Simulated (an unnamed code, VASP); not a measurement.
# Ca8IF15 (a cell with a defect) (Fluorite): VASP beside the unnamed code

Contents of INCAR:

```
  PREC = Accurate
  ENCUT = 520
  EDIFF = 1E-8
  ISMEAR = -1
  SIGMA = 0.01
  LREAL = Auto
  LASPH = True
  NELM = 100
  ALGO = Fast
  ISIF = 2
  LWAVE = False
  LCHARG = False
  GGA = PE
  LEFG = True
  NBANDS = 114
```

KPOINTS

```
Automatic mesh
0
Gamma
  3 3 3
```

The input POSCAR:

```
Ca8IF15
1.0
    0.0000000000      5.4620000000      5.4620000000
    5.4620000000      0.0000000000      5.4620000000
    5.4620000000      5.4620000000      0.0000000000
Ca I F
8 1 15
Direct
    0.0000000000      0.0000000000      0.0000000000
    0.0000000000      0.0000000000      0.5000000000
    0.0000000000      0.5000000000      0.0000000000
    0.0000000000      0.5000000000      0.5000000000
    0.5000000000      0.0000000000      0.0000000000
    0.5000000000      0.0000000000      0.5000000000
    0.5000000000      0.5000000000      0.0000000000
    0.5000000000      0.5000000000      0.5000000000
    0.1250000000      0.1250000000      0.1250000000
    0.1250000000      0.1250000000      0.6250000000
    0.1250000000      0.6250000000      0.1250000000
    0.1250000000      0.6250000000      0.6250000000
    0.6250000000      0.1250000000      0.1250000000
    0.6250000000      0.1250000000      0.6250000000
    0.6250000000      0.6250000000      0.1250000000
    0.6250000000      0.6250000000      0.6250000000
    0.3750000000      0.3750000000      0.3750000000
    0.3750000000      0.3750000000      0.8750000000
    0.3750000000      0.8750000000      0.3750000000
    0.3750000000      0.8750000000      0.8750000000
    0.8750000000      0.3750000000      0.3750000000
    0.8750000000      0.3750000000      0.8750000000
    0.8750000000      0.8750000000      0.3750000000
    0.8750000000      0.8750000000      0.8750000000
```

Input for the unnamed code:

```yaml
crystal:
  lattice:
    - [0.0, 5.462, 5.462]
    - [5.462, 0.0, 5.462]
    - [5.462, 5.462, 0.0]
  atoms:
    - { symbol: Ca, position: [0.0, 0.0, 0.0] }
    - { symbol: Ca, position: [0.0, 0.0, 0.5] }
    - { symbol: Ca, position: [0.0, 0.5, 0.0] }
    - { symbol: Ca, position: [0.0, 0.5, 0.5] }
    - { symbol: Ca, position: [0.5, 0.0, 0.0] }
    - { symbol: Ca, position: [0.5, 0.0, 0.5] }
    - { symbol: Ca, position: [0.5, 0.5, 0.0] }
    - { symbol: Ca, position: [0.5, 0.5, 0.5] }
    - { symbol: I, position: [0.125, 0.125, 0.125] }
    - { symbol: F, position: [0.125, 0.125, 0.625] }
    - { symbol: F, position: [0.125, 0.625, 0.125] }
    - { symbol: F, position: [0.125, 0.625, 0.625] }
    - { symbol: F, position: [0.625, 0.125, 0.125] }
    - { symbol: F, position: [0.625, 0.125, 0.625] }
    - { symbol: F, position: [0.625, 0.625, 0.125] }
    - { symbol: F, position: [0.625, 0.625, 0.625] }
    - { symbol: F, position: [0.375, 0.375, 0.375] }
    - { symbol: F, position: [0.375, 0.375, 0.875] }
    - { symbol: F, position: [0.375, 0.875, 0.375] }
    - { symbol: F, position: [0.375, 0.875, 0.875] }
    - { symbol: F, position: [0.875, 0.375, 0.375] }
    - { symbol: F, position: [0.875, 0.375, 0.875] }
    - { symbol: F, position: [0.875, 0.875, 0.375] }
    - { symbol: F, position: [0.875, 0.875, 0.875] }
kpoints:
  mp_grid: { grid: [3, 3, 3] }
scf:
  occupations: { method: fermi_dirac, width: 0.01 }
hamiltonian:
  xc: pbe
  pseudopotentials: { kind: paw }
output:
  forces: true
  stress: true
  populations: true
  efg:
    quadrupole_moments_barn: { Ca: -0.0408, I: -0.68822 }
    contact_densities: true
```

Alike in both runs: task electric field gradients; functional PBE; k mesh 3 × 3 × 3; occupations fermi-dirac, width 0.01 eV; no spin polarisation.

```csv
,VASP,unnamed code
version,VASP 6.6.1,unnamed code
potentials or method,"VASP PAW PBE potentials, release 64 (Ca_sv, I, F)","plane-wave PAW, scalar-relativistic"
plane-wave cutoff (eV),520,420
valence electrons in the cell,192,202
```

|  | VASP | unnamed code | unnamed code less VASP |
| --- | --- | --- | --- |
| gap on the k mesh at the Fermi level (eV) | 5.93 | 5.95 | +0.028 |
| pressure (GPa) | 16.6 | 16.2 | -0.36 |
| rms of the force components (eV/Å) | 1.738 | 1.730 | -0.0083 |
| Vzz of the field gradient on the site that differs most (V/Å²) | -34.6 | -28.9 | +5.71 |

Atom by atom the forces differ by 0.008 eV/Å (rms over components). The functional is the same, so the differences come from potentials, cutoffs and numerics. The two sets of potentials don't hold the same shells in valence. The unnamed code warned: «gradients_without_spin_orbit».

Caveats: so large a pressure means that the cell lies far from this level's equilibrium, or that cutoff or potentials fall short (VASP); spin-orbit coupling is left out, which moves the levels of the heavy elements.

Time and hardware:

- unnamed code: 51 s of wall time on 1 thread of an Arm Neoverse N1, started by `dft run input.yaml --threads 1 --pin off --max-ram 2560MiB --backend cpu --events-out ev --progress --plain --runs-dir out`.

Each time is that of a single run on a shared host, so it is rough. A run may also have computed things that aren't shown. The unnamed code was a development build.
